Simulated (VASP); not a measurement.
# TiAu (Pm-3m) in VASP: further runs

The runs below take TiAu through single point, with PBEsol.

All numbers are computed with VASP 6.6.1; they aren't measurements. Logs are shortened: lines on timing, memory, paths and dates and some standing lists are left out, and cuts for length are marked.

### Step 1. The cell of the first run

Symmetry: Pm-3m, No. 221, cubic system. The conventional cell has a = 3.265 Å, b = 3.265 Å, c = 3.265 Å, α = 90.00°, β = 90.00°, γ = 90.00°. Ti (site symmetry m-3m) has 8 Au at 2.83 Å and 6 Ti at 3.26 Å within 3.7 Å. Within 3.7 Å of Au (site symmetry m-3m) lie 8 Ti at 2.83 Å and 6 Au at 3.26 Å.

### Step 2. Single point, PBEsol (17.40 Å³/atom)

File INCAR:

```
SYSTEM = TiAu
PREC = Accurate ; ENCUT = 520
EDIFF = 1E-6 ; ISMEAR = -1
SIGMA = 0.08 ; LREAL = .FALSE.
LASPH = .TRUE. ; NELM = 60
ALGO = Normal ; ISIF = 2
LWAVE = .FALSE. ; LCHARG = .FALSE.
GGA = PS ; NBANDS = 18
```

File KPOINTS:

```
Automatic mesh
0
G
  10 10 10
  0 0 0
```

File POSCAR:

```
TiAu
1.0
    3.2648107106      0.0000000000      0.0000000000
    0.0000000000      3.2648107106      0.0000000000
    0.0000000000      0.0000000000      3.2648107106
Ti Au
1 1
Direct
    0.5000000000      0.5000000000      0.5000000000
    0.0000000000      0.0000000000      0.0000000000
```

Potentials or basis: VASP PAW PBE potentials, release 64 (Ti_sv, Au).

The run is started by

```
$ cat potpaw_PBE.64/Ti_sv/POTCAR potpaw_PBE.64/Au/POTCAR > POTCAR
$ mpirun -np 1 vasp_std > vasp.out
```

OUTCAR:

```text
SYSTEM = TiAu
   PREC = Accurate
   ENCUT = 520
   EDIFF = 1E-6
   ISMEAR = -1
   LREAL = .FALSE.
   LASPH = .TRUE.
   NELM = 60
   ISIF = 2
   GGA = PS

 ion  position               nearest neighbor table
   1  0.500  0.500  0.500-   2 2.83   2 2.83   2 2.83   2 2.83   2 2.83   2 2.83   2 2.83   2 2.83

   2  0.000  0.000  0.000-   1 2.83   1 2.83   1 2.83   1 2.83   1 2.83   1 2.83   1 2.83   1 2.83

  LATTYP: Found a simple cubic cell.
 ALAT       =     3.2648107106

  Lattice vectors:

 A1 = (   3.2648107106,   0.0000000000,   0.0000000000)
 A2 = (   0.0000000000,   3.2648107106,   0.0000000000)
 A3 = (   0.0000000000,   0.0000000000,   3.2648107106)

Analysis of symmetry for initial positions (statically):
=====================================================================
 Subroutine PRICEL returns:
 Original cell was already a primitive cell.

 Routine SETGRP: Setting up the symmetry group for a
 simple cubic supercell.

 Subroutine GETGRP returns: Found 48 space group operations
 (whereof 48 operations were pure point group operations)
 out of a pool of 48 trial point group operations.

The static configuration has the point symmetry O_h .

Analysis of symmetry for dynamics (positions and initial velocities):
=====================================================================
 Subroutine PRICEL returns:
 Original cell was already a primitive cell.

 Routine SETGRP: Setting up the symmetry group for a
 simple cubic supercell.

 Subroutine GETGRP returns: Found 48 space group operations
 (whereof 48 operations were pure point group operations)
 out of a pool of 48 trial point group operations.

The dynamic configuration has the point symmetry O_h .

 Subroutine INISYM returns: Found 48 space group operations
 (whereof 48 operations are pure point group operations),
 and found     1 'primitive' translations

----------------------------------------------------------------------------------------

                                     Primitive cell

  volume of cell :      34.7996

  direct lattice vectors                    reciprocal lattice vectors
     3.264810711  0.000000000  0.000000000     0.306296471  0.000000000  0.000000000
     0.000000000  3.264810711  0.000000000     0.000000000  0.306296471  0.000000000
     0.000000000  0.000000000  3.264810711     0.000000000  0.000000000  0.306296471

  length of vectors
     3.264810711  3.264810711  3.264810711     0.306296471  0.306296471  0.306296471

  position of ions in fractional coordinates (direct lattice)
     0.500000000  0.500000000  0.500000000
     0.000000000  0.000000000  0.000000000

  ion indices of the primitive-cell ions
   primitive index   ion index
                 1           1
                 2           2

----------------------------------------------------------------------------------------

 KPOINTS: Automatic mesh

Automatic generation of k-mesh.
 Grid dimensions read from file:
 generate k-points for:   10   10   10

 Generating k-lattice:

  Cartesian coordinates                     Fractional coordinates (reciprocal lattice)
     0.030629647  0.000000000  0.000000000     0.100000000  0.000000000  0.000000000
     0.000000000  0.030629647  0.000000000     0.000000000  0.100000000  0.000000000
     0.000000000  0.000000000  0.030629647     0.000000000  0.000000000  0.100000000

  Length of vectors
     0.030629647  0.030629647  0.030629647

  Shift w.r.t. Gamma in fractional coordinates (k-lattice)
     0.000000000  0.000000000  0.000000000

 Subroutine IBZKPT returns following result:
 ===========================================

 Found     56 irreducible k-points:

 Following reciprocal coordinates:
            Coordinates               Weight
  0.000000  0.000000  0.000000      1.000000
  0.100000  0.000000  0.000000      6.000000
  0.200000  0.000000  0.000000      6.000000
  0.300000  0.000000  0.000000      6.000000
  0.400000  0.000000  0.000000      6.000000
  0.500000  0.000000  0.000000      3.000000
[... 16 lines left out ...]
  0.200000  0.100000  0.100000     24.000000
  0.300000  0.100000  0.100000     24.000000
 [... further k-points ...]
   k-points           NKPTS =     56   k-points in BZ     NKDIM =     56   number of bands    NBANDS=     18
   number of dos      NEDOS =    301   number of ions     NIONS =      2
   total plane-waves  NPLWV =  13824
   dimension x,y,z NGX =    24 NGY =   24 NGZ =   24
   dimension x,y,z NGXF=    48 NGYF=   48 NGZF=   48
   ions per type =               1   1
   NGX,Y,Z   is equivalent  to a cutoff of  12.22, 12.22, 12.22 a.u.
   NGXF,Y,Z  is equivalent  to a cutoff of  24.44, 24.44, 24.44 a.u.
 SYSTEM =  TiAu
   PREC   = accura    normal or accurate (medium, high low for compatibility)
   ISTART =      0    job   : 0-new  1-cont  2-samecut
   ICHARG =      2    charge: 1-file 2-atom 10-const
   ISPIN  =      1    spin polarized calculation?
   LNONCOLLINEAR =      F non collinear calculations
   LSORBIT =      F    spin-orbit coupling
   LASPH  =      T    aspherical Exc in radial PAW
   ENCUT  =  520.0 eV  38.22 Ry    6.18 a.u.   6.07  6.07  6.07*2*pi/ulx,y,z
   NELM   =     60;   NELMIN=  2; NELMDL= -5     # of ELM steps
   EDIFF  = 0.1E-05   stopping-criterion for ELM
   LREAL  =      F    real-space projection
   EDIFFG = 0.1E-04   stopping-criterion for IOM
   NSW    =      0    number of steps for IOM
   IBRION =     -1    ionic relax: 0-MD 1-quasi-New 2-CG
   NFREE  =      0    steps in history (QN), initial steepest desc. (CG)
   ISIF   =      2    stress and relaxation
   ISYM   =      2    0-nonsym 1-usesym 2-fastsym
   POTIM  = 0.5000    time-step for ionic-motion
   TEBEG  =    0.0;   TEEND  =   0.0 temperature during run
   PSTRESS=    0.0 pullay stress
   NELECT =      23.0000    total number of electrons
   NUPDOWN=      -1.0000    fix difference up-down
   EMIN   =  10.00;   EMAX   =-10.00  energy-range for DOS
   EFERMI =   0.00;   METHOD = LEGACY
   ISMEAR =    -1;   SIGMA  =   0.08  broadening in eV -4-tet -1-fermi 0-gaus
   EFERMI_NEDOS =   21; number of points for ismear=-14 and -15
   IALGO  =     38    algorithm
   IMIX   =      4    mixing-type and parameters
     AMIX     =   0.40;   BMIX     =  1.00
     AMIX_MAG =   1.60;   BMIX_MAG =  1.00
  volume/ion in A,a.u.               =      17.40       117.42
  Fermi-wavevector in a.u.,A,eV,Ry     =   1.426022  2.694790 27.667959  2.033538
  Thomas-Fermi vector in A             =   2.546343
   LORBIT       =      0    0 simple, 1 ext, 2 COOP (PROOUT), +10 PAW based schemes
   GGA     = PS    functional components
   LHFCALC =     F    Hartree Fock is set to
   AEXX    =    0.0000 exact exchange contribution
   IVDW    =     0    specifies the selected vdW correction
   LEPSILON=     F    determine dielectric tensor
   LRPA    =     F    only Hartree local field effects (RPA)
 non-spin polarized calculation
  energy-cutoff  :      520.00
  volume of cell :       34.80
 maximum number of plane-waves:       968
   NGX = 13   NGY = 13   NGZ = 13

 number of electron      23.0000004 magnetization

 Free energy of the ion-electron system (eV)
  ---------------------------------------------------
  ext. energy  EPLUGINS =         0.00000000
  ---------------------------------------------------
  free energy    TOTEN  =       -12.94474334 eV

  energy without entropy =      -12.87177607  energy(sigma->0) =      -12.90825970

 E-fermi :   9.0221     XC(G=0): -12.2076

 val. band max:        9.0208349745   @ k =   0.3000   0.3000   0.2000
 cond. band min:       9.0382154328   @ k =   0.5000   0.2000   0.2000
 fundamental gap:      0.0173804583
 Fermi energy:         9.0220659345

 k-point     1 :       0.0000    0.0000    0.0000
  band No.  band energies     occupation
      1     -48.2464      2.00000
      2     -24.5212      2.00000
      3     -24.5212      2.00000
      4     -24.5212      2.00000
      5       0.4161      2.00000
      6       2.8906      2.00000
[... 10 lines left out ...]
     17      15.6756      0.00000
     18      15.6756      0.00000

 k-point     2 :       0.1000    0.0000    0.0000
  band No.  band energies     occupation
      1     -48.2454      2.00000
      2     -24.5333      2.00000
      3     -24.5205      2.00000
      4     -24.5205      2.00000
      5       0.5886      2.00000
      6       2.9404      2.00000
[... 10 lines left out ...]
     17      16.1426      0.00000
     18      16.1426      0.00000

 k-point     3 :       0.2000    0.0000    0.0000
  band No.  band energies     occupation
      1     -48.2428      2.00000
      2     -24.5650      2.00000
      3     -24.5187      2.00000
      4     -24.5187      2.00000
      5       1.0769      2.00000
      6       3.0772      2.00000
[... 10 lines left out ...]
     17      17.3179      0.00000
     18      17.3179      0.00000

 k-point     4 :       0.3000    0.0000    0.0000
  band No.  band energies     occupation
      1     -48.2395      2.00000
      2     -24.6038      2.00000
      3     -24.5164      2.00000
      4     -24.5164      2.00000
      5       1.7660      2.00000
      6       3.2615      2.00000
[... 10 lines left out ...]
     17      18.8835      0.00000
     18      18.8835      0.00000

 k-point     5 :       0.4000    0.0000    0.0000
  band No.  band energies     occupation
      1     -48.2368      2.00000
      2     -24.6351      2.00000
      3     -24.5146      2.00000
      4     -24.5146      2.00000
      5       2.3862      2.00000
      6       3.4263      2.00000
[... 10 lines left out ...]
     17      20.6090      0.00000
     18      20.6090      0.00000

 k-point     6 :       0.5000    0.0000    0.0000
  band No.  band energies     occupation
      1     -48.2358      2.00000
      2     -24.6470      2.00000
      3     -24.5139      2.00000
      4     -24.5139      2.00000
      5       2.6246      2.00000
      6       3.4937      2.00000
[... 10 lines left out ...]
     17      21.8023      0.00000
     18      21.8027      0.00000

 k-point     7 :       0.1000    0.1000    0.0000
  band No.  band energies     occupation
      1     -48.2444      2.00000
      2     -24.5337      2.00000
      3     -24.5313      2.00000
      4     -24.5198      2.00000
      5       0.7577      2.00000
      6       3.0107      2.00000
[... 10 lines left out ...]
     17      15.2835      0.00000
     18      16.5369      0.00000

 k-point     8 :       0.2000    0.1000    0.0000
  band No.  band energies     occupation
      1     -48.2418      2.00000
      2     -24.5639      2.00000
      3     -24.5302      2.00000
      4     -24.5178      2.00000
      5       1.2337      2.00000
      6       3.1482      2.00000
[... 10 lines left out ...]
     17      16.3085      0.00000
     18      17.5839      0.00000
[... 229 lines left out ...]
     17      14.4104      0.00000
     18      17.2238      0.00000

 k-point    20 :       0.5000    0.4000    0.0000
  band No.  band energies     occupation
      1     -48.2275      2.00000
      2     -24.6280      2.00000
      3     -24.6154      2.00000
      4     -24.5028      2.00000
      5       2.7907      2.00000
      6       2.8308      2.00000
[... 10 lines left out ...]
     17      14.3333      0.00000
     18      16.6949      0.00000

 k-point    21 :       0.5000    0.5000    0.0000
  band No.  band energies     occupation
      1     -48.2266      2.00000
      2     -24.6260      2.00000
      3     -24.6260      2.00000
      4     -24.5016      2.00000
      5       2.6985      2.00000
      6       2.8114      2.00000
[... 10 lines left out ...]
     17      13.9226      0.00000
     18      16.2925      0.00000

 k-point    22 :       0.1000    0.1000    0.1000
  band No.  band energies     occupation
      1     -48.2434      2.00000
      2     -24.5337      2.00000
      3     -24.5306      2.00000
      4     -24.5306      2.00000
      5       0.9245      2.00000
      6       3.1091      2.00000
[... 10 lines left out ...]
     17      15.6471      0.00000
     18      15.6471      0.00000

 k-point    23 :       0.2000    0.1000    0.1000
  band No.  band energies     occupation
      1     -48.2408      2.00000
      2     -24.5628      2.00000
      3     -24.5299      2.00000
      4     -24.5288      2.00000
      5       1.3920      2.00000
      6       3.2294      2.00000
[... 10 lines left out ...]
     17      16.3741      0.00000
     18      16.7365      0.00000

 k-point    24 :       0.3000    0.1000    0.1000
  band No.  band energies     occupation
      1     -48.2376      2.00000
      2     -24.6008      2.00000
      3     -24.5267      2.00000
      4     -24.5265      2.00000
      5       2.0372      2.00000
      6       3.3916      2.00000
[... 10 lines left out ...]
     17      17.4441      0.00000
     18      18.1310      0.00000

 [... further k-points ...]
[... 5 lines left out ...]
  --------------------------------------------------------------------------------------
  -------------------------------------------------------------------------------------
  Total       -1.3542297     -1.3542297     -1.3542297      0.0000000     -0.0000000      0.0000000
  in kB      -62.3489128    -62.3489128    -62.3489128      0.0000000     -0.0000000      0.0000000
  external PRESSURE =     -62.3489128 kB  Pullay stress =       0.0000000 kB

 VOLUME and BASIS-vectors are now :
 -----------------------------------------------------------------------------
  energy-cutoff  :      520.00
  volume of cell :       34.80
      direct lattice vectors                 reciprocal lattice vectors
     3.264810711  0.000000000  0.000000000     0.306296471  0.000000000  0.000000000
     0.000000000  3.264810711  0.000000000     0.000000000  0.306296471  0.000000000
     0.000000000  0.000000000  3.264810711     0.000000000  0.000000000  0.306296471

 POSITION                                       TOTAL-FORCE (eV/Angst)
 -----------------------------------------------------------------------------------
      1.63241      1.63241      1.63241         0.000000      0.000000      0.000000
      0.00000      0.00000      0.00000         0.000000      0.000000      0.000000
 -----------------------------------------------------------------------------------
    total drift:                                0.000000      0.000000     -0.000000

  FREE ENERGIE OF THE ION-ELECTRON SYSTEM (eV)
  ---------------------------------------------------
  free  energy   TOTEN  =       -12.9447433416 eV

  energy  without entropy=      -12.8717760651  energy(sigma->0) =      -12.90825970
```

Run time: 12 s. Hardware: 1 thread of Intel Xeon Platinum 8488C (Sapphire Rapids), shared host; peak memory 0.16 GiB.

What came out:

* Free energy: -12.9447 eV
* Pressure: -6.2 GPa
* Band gap on the k mesh: zero (an odd number of electrons rules out a gap without spin polarisation)

Caveat: the pressure is far from zero, so the cell isn’t at rest at this level; the potentials were made for another functional, which shifts forces and pressure; spin-orbit coupling is left out, which moves the levels of the heavy elements.

### Step 3. Single point, PBEsol (17.57 Å³/atom)

This run uses another cell than the first one, of 17.57 Å³/atom.

File INCAR:

```
PREC = Accurate
ENCUT = 520
EDIFF = 1E-6
ISMEAR = -1
SIGMA = 0.08
LREAL = F
LASPH = T
NELM = 60
ALGO = Normal
ISIF = 2
LWAVE = F
LCHARG = F
GGA = PS
NBANDS = 18
```

File KPOINTS:

```
Automatic mesh
0
Gamma
  10 10 10
```

File POSCAR:

```
TiAu
1.0
    3.2755502969      0.0000000000      0.0000000000
    0.0000000000      3.2755502969      0.0000000000
    0.0000000000      0.0000000000      3.2755502969
Ti Au
1 1
Direct
    0.5000000000      0.5000000000      0.5000000000
    0.0000000000      0.0000000000      0.0000000000
```

Potentials or basis: VASP PAW PBE potentials, release 64 (Ti_sv, Au).

The run is started by

```
$ cat potpaw_PBE.64/Ti_sv/POTCAR potpaw_PBE.64/Au/POTCAR > POTCAR
$ mpirun -np 1 vasp_std > vasp.out
```

OUTCAR:

```text
PREC = Accurate
   ENCUT = 520
   EDIFF = 1E-6
   ISMEAR = -1
   LREAL = F
   LASPH = T
   NELM = 60
   ISIF = 2
   GGA = PS

 ion  position               nearest neighbor table
   1  0.500  0.500  0.500-   2 2.84   2 2.84   2 2.84   2 2.84   2 2.84   2 2.84   2 2.84   2 2.84

   2  0.000  0.000  0.000-   1 2.84   1 2.84   1 2.84   1 2.84   1 2.84   1 2.84   1 2.84   1 2.84

  LATTYP: Found a simple cubic cell.
 ALAT       =     3.2755502969

  Lattice vectors:

 A1 = (   3.2755502969,   0.0000000000,   0.0000000000)
 A2 = (   0.0000000000,   3.2755502969,   0.0000000000)
 A3 = (   0.0000000000,   0.0000000000,   3.2755502969)

Analysis of symmetry for initial positions (statically):
=====================================================================
 Subroutine PRICEL returns:
 Original cell was already a primitive cell.

 Routine SETGRP: Setting up the symmetry group for a
 simple cubic supercell.

 Subroutine GETGRP returns: Found 48 space group operations
 (whereof 48 operations were pure point group operations)
 out of a pool of 48 trial point group operations.

The static configuration has the point symmetry O_h .
[... 157 lines left out ...]

  energy without entropy =      -12.85638226  energy(sigma->0) =      -12.89327917

 E-fermi :   8.8906     XC(G=0): -12.1544

 val. band max:        8.8869771369   @ k =   0.3000   0.3000   0.2000
 cond. band min:       8.9072587651   @ k =   0.5000   0.2000   0.2000
 fundamental gap:      0.0202816282
 Fermi energy:         8.8905993996

 k-point     1 :       0.0000    0.0000    0.0000
  band No.  band energies     occupation
      1     -48.3953      2.00000
      2     -24.6700      2.00000
      3     -24.6700      2.00000
      4     -24.6700      2.00000
      5       0.3505      2.00000
      6       2.8249      2.00000
[... 481 lines left out ...]
      5       1.9596      2.00000
      6       3.3176      2.00000
[... 10 lines left out ...]
     17      17.2346      0.00000
     18      17.9202      0.00000

 [... further k-points ...]

------------------------ aborting loop because EDIFF is reached ----------------------------------------

  FORCE on cell =-STRESS in cart. coord.  units (eV):
  Direction    XX          YY          ZZ          XY          YZ          ZX
  --------------------------------------------------------------------------------------
  -------------------------------------------------------------------------------------
  Total       -1.6378604     -1.6378604     -1.6378604      0.0000000     -0.0000000      0.0000000
  in kB      -74.6680241    -74.6680241    -74.6680241      0.0000000     -0.0000000      0.0000000
  external PRESSURE =     -74.6680241 kB  Pullay stress =       0.0000000 kB

 VOLUME and BASIS-vectors are now :
 -----------------------------------------------------------------------------
  energy-cutoff  :      520.00
  volume of cell :       35.14
      direct lattice vectors                 reciprocal lattice vectors
     3.275550297  0.000000000  0.000000000     0.305292213  0.000000000  0.000000000
     0.000000000  3.275550297  0.000000000     0.000000000  0.305292213  0.000000000
     0.000000000  0.000000000  3.275550297     0.000000000  0.000000000  0.305292213

 POSITION                                       TOTAL-FORCE (eV/Angst)
 -----------------------------------------------------------------------------------
      1.63778      1.63778      1.63778         0.000000      0.000000      0.000000
      0.00000      0.00000      0.00000         0.000000      0.000000      0.000000
 -----------------------------------------------------------------------------------
    total drift:                                0.000000      0.000000     -0.000000

  FREE ENERGIE OF THE ION-ELECTRON SYSTEM (eV)
  ---------------------------------------------------
  free  energy   TOTEN  =       -12.9301760674 eV

  energy  without entropy=      -12.8563822639  energy(sigma->0) =      -12.89327917
```

Wall time 12 s (1 thread of Intel Xeon Platinum 8488C (Sapphire Rapids), shared host); peak memory 0.16 GiB.

Results:

```yaml
Free_energy: -12.9302 eV
Pressure: -7.5 GPa
Band_gap_on_the_k_mesh: zero (an odd number of electrons rules out a gap without spin polarisation)
```

Caveat: the pressure is far from zero, so the cell isn’t at rest at this level; the potentials were made for another functional, which shifts forces and pressure; spin-orbit coupling is left out, which moves the levels of the heavy elements.

(Part 1 of 2 ends here.)
